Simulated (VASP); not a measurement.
# PIr2 (Fm-3m) in VASP: notebook

The runs below take PIr2 through single point, with PBEsol.

All numbers are computed with VASP 6.6.1; they aren't measurements. Logs are shortened: lines on timing, memory, paths and dates and some standing lists are left out, and cuts for length are marked.

### Step 1. The cell of the first run

Symmetry: Fm-3m, No. 225, cubic system. Conventional cell: a = 5.477 Å, b = 5.477 Å, c = 5.477 Å, α = 90.00°, β = 90.00°, γ = 90.00°. P (site symmetry m-3m) has 8 Ir at 2.37 Å within 3.1 Å. Ir (site symmetry -43m) has 4 P at 2.37 Å and 6 Ir at 2.74 Å within 3.1 Å.

### Step 2. Single point, PBEsol (13.69 Å³/atom)

Input file INCAR:

```
ALGO = Normal
EDIFF = 1E-6
ENCUT = 560
GGA = PS
GGA_COMPAT = F
ISIF = 2
ISMEAR = 0
LASPH = T
LCHARG = T
LELF = T
LREAL = F
LVHAR = T
LWAVE = F
NBANDS = 26
NELM = 120
PREC = Accurate
SIGMA = 0.1
```

Input file KPOINTS:

```
k-points
0
Gamma
  14 14 14
```

Input file POSCAR:

```
PIr2
1.0
    0.0000000000      2.7383972781      2.7383972781
    2.7383972781      0.0000000000      2.7383972781
    2.7383972781      2.7383972781      0.0000000000
P Ir
1 2
Direct
    0.0000000000      0.0000000000      0.0000000000
    0.2500000000      0.2500000000      0.2500000000
    0.7500000000      0.7500000000      0.7500000000
```

Potentials or basis: VASP PAW PBE potentials, release 64 (P, Ir_sv_GW).

Launch:

```bash
cat potpaw_PBE.64/P/POTCAR potpaw_PBE.64/Ir_sv_GW/POTCAR > POTCAR
mpirun -np 1 vasp_std > vasp.out
```

OUTCAR:

```text
EDIFF = 1E-6
   ENCUT = 560
   GGA = PS
   ISIF = 2
   ISMEAR = 0
   LASPH = T
   LREAL = F
   NELM = 120
   PREC = Accurate

 ion  position               nearest neighbor table
   1  0.000  0.000  0.000-   3 2.37   3 2.37   3 2.37   2 2.37   3 2.37   2 2.37   2 2.37   2 2.37

   2  0.250  0.250  0.250-   1 2.37   1 2.37   1 2.37   1 2.37   3 2.74   3 2.74   3 2.74   3 2.74
                             3 2.74   3 2.74
   3  0.750  0.750  0.750-   1 2.37   1 2.37   1 2.37   1 2.37   2 2.74   2 2.74   2 2.74   2 2.74
                             2 2.74   2 2.74

  LATTYP: Found a face centered cubic cell.
 ALAT       =     5.4767945562

  Lattice vectors:

 A1 = (   0.0000000000,   2.7383972781,   2.7383972781)
 A2 = (   2.7383972781,   0.0000000000,   2.7383972781)
 A3 = (   2.7383972781,   2.7383972781,   0.0000000000)

Analysis of symmetry for initial positions (statically):
=====================================================================
 Subroutine PRICEL returns:
 Original cell was already a primitive cell.

 Routine SETGRP: Setting up the symmetry group for a
 face centered cubic supercell.

 Subroutine GETGRP returns: Found 48 space group operations
 (whereof 48 operations were pure point group operations)
 out of a pool of 48 trial point group operations.

The static configuration has the point symmetry O_h .

Analysis of symmetry for dynamics (positions and initial velocities):
=====================================================================
 Subroutine PRICEL returns:
 Original cell was already a primitive cell.

 Routine SETGRP: Setting up the symmetry group for a
 face centered cubic supercell.

 Subroutine GETGRP returns: Found 48 space group operations
 (whereof 48 operations were pure point group operations)
 out of a pool of 48 trial point group operations.

The dynamic configuration has the point symmetry O_h .

 Subroutine INISYM returns: Found 48 space group operations
 (whereof 48 operations are pure point group operations),
 and found     1 'primitive' translations

----------------------------------------------------------------------------------------

                                     Primitive cell

  volume of cell :      41.0695

  direct lattice vectors                    reciprocal lattice vectors
     0.000000000  2.738397278  2.738397278    -0.182588554  0.182588554  0.182588554
     2.738397278  0.000000000  2.738397278     0.182588554 -0.182588554  0.182588554
     2.738397278  2.738397278  0.000000000     0.182588554  0.182588554 -0.182588554

  length of vectors
     3.872678570  3.872678570  3.872678570     0.316252653  0.316252653  0.316252653

  position of ions in fractional coordinates (direct lattice)
     0.000000000  0.000000000  0.000000000
     0.250000000  0.250000000  0.250000000
     0.750000000  0.750000000  0.750000000

  ion indices of the primitive-cell ions
   primitive index   ion index
                 1           1
                 2           2
                 3           3

----------------------------------------------------------------------------------------

 KPOINTS: k-points

Automatic generation of k-mesh.
 Grid dimensions read from file:
 generate k-points for:   14   14   14

 Generating k-lattice:

  Cartesian coordinates                     Fractional coordinates (reciprocal lattice)
    -0.013042040  0.013042040  0.013042040     0.071428571  0.000000000  0.000000000
     0.013042040 -0.013042040  0.013042040     0.000000000  0.071428571  0.000000000
     0.013042040  0.013042040 -0.013042040     0.000000000  0.000000000  0.071428571

  Length of vectors
     0.022589475  0.022589475  0.022589475

  Shift w.r.t. Gamma in fractional coordinates (k-lattice)
     0.000000000  0.000000000  0.000000000

 Subroutine IBZKPT returns following result:
 ===========================================

 Found    104 irreducible k-points:

 Following reciprocal coordinates:
            Coordinates               Weight
  0.000000  0.000000  0.000000      1.000000
  0.071429  0.000000  0.000000      8.000000
  0.142857  0.000000  0.000000      8.000000
  0.214286  0.000000  0.000000      8.000000
  0.285714  0.000000  0.000000      8.000000
  0.357143  0.000000  0.000000      8.000000
[... 16 lines left out ...]
  0.214286  0.142857  0.000000     24.000000
  0.285714  0.142857  0.000000     24.000000
 [... further k-points ...]
   k-points           NKPTS =    104   k-points in BZ     NKDIM =    104   number of bands    NBANDS=     26
   number of dos      NEDOS =    301   number of ions     NIONS =      3
   total plane-waves  NPLWV =  27000
   dimension x,y,z NGX =    30 NGY =   30 NGZ =   30
   dimension x,y,z NGXF=    60 NGYF=   60 NGZF=   60
   ions per type =               1   2
   NGX,Y,Z   is equivalent  to a cutoff of  12.88, 12.88, 12.88 a.u.
   NGXF,Y,Z  is equivalent  to a cutoff of  25.76, 25.76, 25.76 a.u.
 SYSTEM =  unknown system
   PREC   = accura    normal or accurate (medium, high low for compatibility)
   ISTART =      0    job   : 0-new  1-cont  2-samecut
   ICHARG =      2    charge: 1-file 2-atom 10-const
   ISPIN  =      1    spin polarized calculation?
   LNONCOLLINEAR =      F non collinear calculations
   LSORBIT =      F    spin-orbit coupling
   LASPH  =      T    aspherical Exc in radial PAW
   ENCUT  =  560.0 eV  41.16 Ry    6.42 a.u.   7.47  7.47  7.47*2*pi/ulx,y,z
   NELM   =    120;   NELMIN=  2; NELMDL= -5     # of ELM steps
   EDIFF  = 0.1E-05   stopping-criterion for ELM
   LREAL  =      F    real-space projection
   EDIFFG = 0.1E-04   stopping-criterion for IOM
   NSW    =      0    number of steps for IOM
   IBRION =     -1    ionic relax: 0-MD 1-quasi-New 2-CG
   NFREE  =      0    steps in history (QN), initial steepest desc. (CG)
   ISIF   =      2    stress and relaxation
   ISYM   =      2    0-nonsym 1-usesym 2-fastsym
   POTIM  = 0.5000    time-step for ionic-motion
   TEBEG  =    0.0;   TEEND  =   0.0 temperature during run
   PSTRESS=    0.0 pullay stress
   NELECT =      39.0000    total number of electrons
   NUPDOWN=      -1.0000    fix difference up-down
   EMIN   =  10.00;   EMAX   =-10.00  energy-range for DOS
   EFERMI =   0.00;   METHOD = LEGACY
   ISMEAR =     0;   SIGMA  =   0.10  broadening in eV -4-tet -1-fermi 0-gaus
   EFERMI_NEDOS =   21; number of points for ismear=-14 and -15
   IALGO  =     38    algorithm
   IMIX   =      4    mixing-type and parameters
     AMIX     =   0.40;   BMIX     =  1.00
     AMIX_MAG =   1.60;   BMIX_MAG =  1.00
  volume/ion in A,a.u.               =      13.69        92.38
  Fermi-wavevector in a.u.,A,eV,Ry     =   1.609125  3.040806 35.229359  2.589285
  Thomas-Fermi vector in A             =   2.704885
   LORBIT       =      0    0 simple, 1 ext, 2 COOP (PROOUT), +10 PAW based schemes
   GGA     = PS    functional components
   LHFCALC =     F    Hartree Fock is set to
   AEXX    =    0.0000 exact exchange contribution
   IVDW    =     0    specifies the selected vdW correction
   LEPSILON=     F    determine dielectric tensor
   LRPA    =     F    only Hartree local field effects (RPA)
 non-spin polarized calculation
 Gauss-broadening in eV      SIGMA  =   0.10
  energy-cutoff  :      560.00
  volume of cell :       41.07
 maximum number of plane-waves:      1259
 NGX is ok and might be reduce to    30
   NGX = 15   NGY = 15   NGZ = 15

 number of electron      38.9999999 magnetization

 Free energy of the ion-electron system (eV)
  ---------------------------------------------------
  ext. energy  EPLUGINS =         0.00000000
  ---------------------------------------------------
  free energy    TOTEN  =       -27.83365525 eV

  energy without entropy =      -27.83055364  energy(sigma->0) =      -27.83210444

 E-fermi :  12.0431     XC(G=0): -13.6756

 val. band max:       12.0042366275   @ k =   0.3571   0.1429   0.0000
 cond. band min:      12.0582634815   @ k =   0.5000   0.3571   0.1429
 fundamental gap:      0.0540268539
 Fermi energy:        12.0431124100

 k-point     1 :       0.0000    0.0000    0.0000
  band No.  band energies     occupation
      1     -80.3476      2.00000
      2     -80.2876      2.00000
      3     -37.3467      2.00000
      4     -37.3467      2.00000
      5     -37.3467      2.00000
      6     -37.0304      2.00000
[... 18 lines left out ...]
     25      17.1113      0.00000
     26      17.1113      0.00000

 k-point     2 :       0.0714    0.0000    0.0000
  band No.  band energies     occupation
      1     -80.3468      2.00000
      2     -80.2883      2.00000
      3     -37.3434      2.00000
      4     -37.3429      2.00000
      5     -37.3429      2.00000
      6     -37.0352      2.00000
[... 18 lines left out ...]
     25      17.5276      0.00000
     26      17.5276      0.00000

 k-point     3 :       0.1429    0.0000    0.0000
  band No.  band energies     occupation
      1     -80.3446      2.00000
      2     -80.2906      2.00000
      3     -37.3340      2.00000
      4     -37.3319      2.00000
      5     -37.3319      2.00000
      6     -37.0496      2.00000
[... 18 lines left out ...]
     25      18.3148      0.00000
     26      18.3148      0.00000

 k-point     4 :       0.2143    0.0000    0.0000
  band No.  band energies     occupation
      1     -80.3410      2.00000
      2     -80.2938      2.00000
      3     -37.3177      2.00000
      4     -37.3138      2.00000
      5     -37.3138      2.00000
      6     -37.0722      2.00000
[... 18 lines left out ...]
     25      19.1229      0.00000
     26      19.1229      0.00000
[... 496 lines left out ...]
      1     -80.3440      2.00000
      2     -80.2913      2.00000
      3     -37.3555      2.00000
      4     -37.3555      2.00000
      5     -37.2750      2.00000
      6     -37.1103      2.00000
[... 18 lines left out ...]
     25      18.4313      0.00000
     26      18.4313      0.00000

 k-point    23 :       0.2143    0.1429    0.0000
  band No.  band energies     occupation
      1     -80.3416      2.00000
      2     -80.2936      2.00000
      3     -37.3561      2.00000
      4     -37.3555      2.00000
      5     -37.2396      2.00000
      6     -37.1490      2.00000
[... 18 lines left out ...]
     25      19.0052      0.00000
     26      19.0362      0.00000

 k-point    24 :       0.2857    0.1429    0.0000
  band No.  band energies     occupation
      1     -80.3377      2.00000
      2     -80.2971      2.00000
      3     -37.3490      2.00000
      4     -37.3476      2.00000
      5     -37.2021      2.00000
      6     -37.1898      2.00000
[... 18 lines left out ...]
     25      19.6095      0.00000
     26      19.6437      0.00000

 [... further k-points ...]

------------------------ aborting loop because EDIFF is reached ----------------------------------------

  FORCE on cell =-STRESS in cart. coord.  units (eV):
  Direction    XX          YY          ZZ          XY          YZ          ZX
  --------------------------------------------------------------------------------------
  -------------------------------------------------------------------------------------
  Total        2.2522464      2.2522464      2.2522464      0.0000000      0.0000000     -0.0000000
  in kB       87.8632216     87.8632216     87.8632216      0.0000000      0.0000000     -0.0000000
  external PRESSURE =      87.8632216 kB  Pullay stress =       0.0000000 kB

 VOLUME and BASIS-vectors are now :
 -----------------------------------------------------------------------------
  energy-cutoff  :      560.00
  volume of cell :       41.07
      direct lattice vectors                 reciprocal lattice vectors
     0.000000000  2.738397278  2.738397278    -0.182588554  0.182588554  0.182588554
     2.738397278  0.000000000  2.738397278     0.182588554 -0.182588554  0.182588554
     2.738397278  2.738397278  0.000000000     0.182588554  0.182588554 -0.182588554

 POSITION                                       TOTAL-FORCE (eV/Angst)
 -----------------------------------------------------------------------------------
      0.00000      0.00000      0.00000         0.000000      0.000000      0.000000
      1.36920      1.36920      1.36920         0.000000      0.000000      0.000000
      4.10760      4.10760      4.10760        -0.000000     -0.000000     -0.000000
 -----------------------------------------------------------------------------------
    total drift:                               -0.000000      0.000000      0.000000

  FREE ENERGIE OF THE ION-ELECTRON SYSTEM (eV)
  ---------------------------------------------------
  free  energy   TOTEN  =       -27.8336552453 eV

  energy  without entropy=      -27.8305536356  energy(sigma->0) =      -27.83210444
```

It took 68 s on 1 thread of Intel Xeon 6975P-C (Granite Rapids), shared host; peak memory 0.25 GiB.

What came out:

* Free energy: -27.8337 eV
* Pressure: 8.8 GPa
* Band gap on the k mesh: zero (an odd number of electrons rules out a gap without spin polarisation)

Caveat: the cell stands under pressure; the PAW data sets were made with another functional, which shifts forces and pressure a little; spin-orbit coupling is left out, which moves the levels of the heavy elements.

### Step 3. Single point, PBEsol (13.27 Å³/atom)

This run uses another cell than the first one, of 13.27 Å³/atom.

Input file INCAR:

```
PREC     = Accurate       # precision mode
ENCUT    = 560            # plane-wave cutoff, eV
EDIFF    = 1E-6           # SCF threshold, eV
ISMEAR   = 0              # smearing method
SIGMA    = 0.1            # smearing width, eV
LREAL    = F              # projectors in reciprocal space
LASPH    = T              # aspherical terms in the spheres
NELM     = 120            # most SCF steps
ALGO     = Normal         # electronic algorithm
ISIF     = 2              # what is computed and relaxed
LWAVE    = F              # write WAVECAR
LCHARG   = T              # write CHGCAR
GGA      = PS             # functional
LELF     = T              # ELF
LVHAR    = T            
NBANDS   = 26             # bands
GGA_COMPAT= F
```

Input file KPOINTS:

```
regular mesh
0
Gamma
  14 14 14
```

Input file POSCAR:

```
PIr2
1.0
    0.0000000000      2.7098702319      2.7098702319
    2.7098702319      0.0000000000      2.7098702319
    2.7098702319      2.7098702319      0.0000000000
P Ir
1 2
Direct
    0.0000000000      0.0000000000      0.0000000000
    0.2500000000      0.2500000000      0.2500000000
    0.7500000000      0.7500000000      0.7500000000
```

Potentials or basis: VASP PAW PBE potentials, release 64 (P, Ir_sv_GW).

Launch:

```bash
cat potpaw_PBE.64/P/POTCAR potpaw_PBE.64/Ir_sv_GW/POTCAR > POTCAR
mpirun -np 1 vasp_std > vasp.out
```

OUTCAR:

```text
PREC = Accurate
   ENCUT = 560
   EDIFF = 1E-6
   ISMEAR = 0
   LREAL = F
   LASPH = T
   NELM = 120
   ISIF = 2
   GGA = PS

 ion  position               nearest neighbor table
   1  0.000  0.000  0.000-   3 2.35   3 2.35   3 2.35   2 2.35   3 2.35   2 2.35   2 2.35   2 2.35

   2  0.250  0.250  0.250-   1 2.35   1 2.35   1 2.35   1 2.35   3 2.71   3 2.71   3 2.71   3 2.71
                             3 2.71   3 2.71
   3  0.750  0.750  0.750-   1 2.35   1 2.35   1 2.35   1 2.35   2 2.71   2 2.71   2 2.71   2 2.71
                             2 2.71   2 2.71

[... 893 lines left out ...]
  FORCE on cell =-STRESS in cart. coord.  units (eV):
  Direction    XX          YY          ZZ          XY          YZ          ZX
  --------------------------------------------------------------------------------------
  -------------------------------------------------------------------------------------
  Total        5.1385433      5.1385433      5.1385433      0.0000000     -0.0000000      0.0000000
  in kB      206.8593351    206.8593351    206.8593351      0.0000000     -0.0000000      0.0000000
  external PRESSURE =     206.8593351 kB  Pullay stress =       0.0000000 kB

 VOLUME and BASIS-vectors are now :
 -----------------------------------------------------------------------------
  energy-cutoff  :      560.00
  volume of cell :       39.80
      direct lattice vectors                 reciprocal lattice vectors
     0.000000000  2.709870232  2.709870232    -0.184510680  0.184510680  0.184510680
     2.709870232  0.000000000  2.709870232     0.184510680 -0.184510680  0.184510680
     2.709870232  2.709870232  0.000000000     0.184510680  0.184510680 -0.184510680

 POSITION                                       TOTAL-FORCE (eV/Angst)
 -----------------------------------------------------------------------------------
      0.00000      0.00000      0.00000         0.000000      0.000000      0.000000
      1.35494      1.35494      1.35494        -0.000000     -0.000000     -0.000000
      4.06481      4.06481      4.06481         0.000000      0.000000     -0.000000
 -----------------------------------------------------------------------------------
    total drift:                               -0.000000      0.000000      0.000000

  FREE ENERGIE OF THE ION-ELECTRON SYSTEM (eV)
  ---------------------------------------------------
  free  energy   TOTEN  =       -27.7085813437 eV

  energy  without entropy=      -27.7056068009  energy(sigma->0) =      -27.70709407
```

OSZICAR:

```text
N       E                     dE             d eps       ncg     rms          rms(c)
DAV:   1     0.403239599695E+03    0.40324E+03   -0.28193E+04  5728   0.163E+03
DAV:   2    -0.147959148618E+02   -0.41804E+03   -0.41051E+03  6582   0.505E+02
DAV:   3    -0.307714324200E+02   -0.15976E+02   -0.15779E+02  6620   0.930E+01
DAV:   4    -0.309012287348E+02   -0.12980E+00   -0.12949E+00  6470   0.850E+00
DAV:   5    -0.309021568288E+02   -0.92809E-03   -0.92778E-03  6528   0.642E-01    0.103E+02
DAV:   6    -0.277635334800E+02    0.31386E+01   -0.11554E+01  5734   0.215E+01    0.533E+01
DAV:   7    -0.277173403094E+02    0.46193E-01   -0.45278E-01  5822   0.551E+00    0.219E+01
DAV:   8    -0.277113764153E+02    0.59639E-02   -0.40986E-02  6600   0.166E+00    0.145E+00
DAV:   9    -0.277087390112E+02    0.26374E-02   -0.58929E-03  5704   0.444E-01    0.860E-01
DAV:  10    -0.277086077281E+02    0.13128E-03   -0.82229E-04  6618   0.185E-01    0.210E-01
DAV:  11    -0.277085845168E+02    0.23211E-04   -0.51794E-05  6126   0.667E-02    0.142E-01
DAV:  12    -0.277085813477E+02    0.31691E-05   -0.60340E-06  5120   0.116E-02    0.225E-02
DAV:  13    -0.277085813437E+02    0.39445E-08   -0.68745E-07  3214   0.520E-03
   1 F= -.27708581E+02 E0= -.27707094E+02  d E =-.297454E-02
```

stdout:

```text
POSCAR found type information on POSCAR P Ir
 POSCAR found :  2 types and       3 ions
 scaLAPACK will be used
 -----------------------------------------------------------------------------
|                                                                             |
|                                                                             |
|     You enforced a specific xc type in the INCAR file but a different       |
|     I HOPE YOU KNOW WHAT YOU ARE DOING!                                     |
|                                                                             |
 -----------------------------------------------------------------------------

 LDA part: xc-table for (Slater+PW92), standard interpolation
 POSCAR, INCAR and KPOINTS ok, starting setup
 FFT: planning ... GRIDC
 FFT: planning ... GRID_SOFT
 FFT: planning ... GRID
 WAVECAR not read
 entering main loop
```

Run time: 72 s. Hardware: 1 thread of AMD EPYC 9R45 (Zen 5), shared host; peak memory 0.22 GiB.

What came out:

```yaml
Free_energy: -27.7086 eV
Pressure: 20.7 GPa
Band_gap_on_the_k_mesh: zero (an odd number of electrons rules out a gap without spin polarisation)
```

Caveat: the cell stands under pressure; the PAW data sets were made with another functional, which shifts forces and pressure a little; spin-orbit coupling is left out, which moves the levels of the heavy elements.

The gap in the log of VASP goes by the Fermi energy; the results here count the filled bands.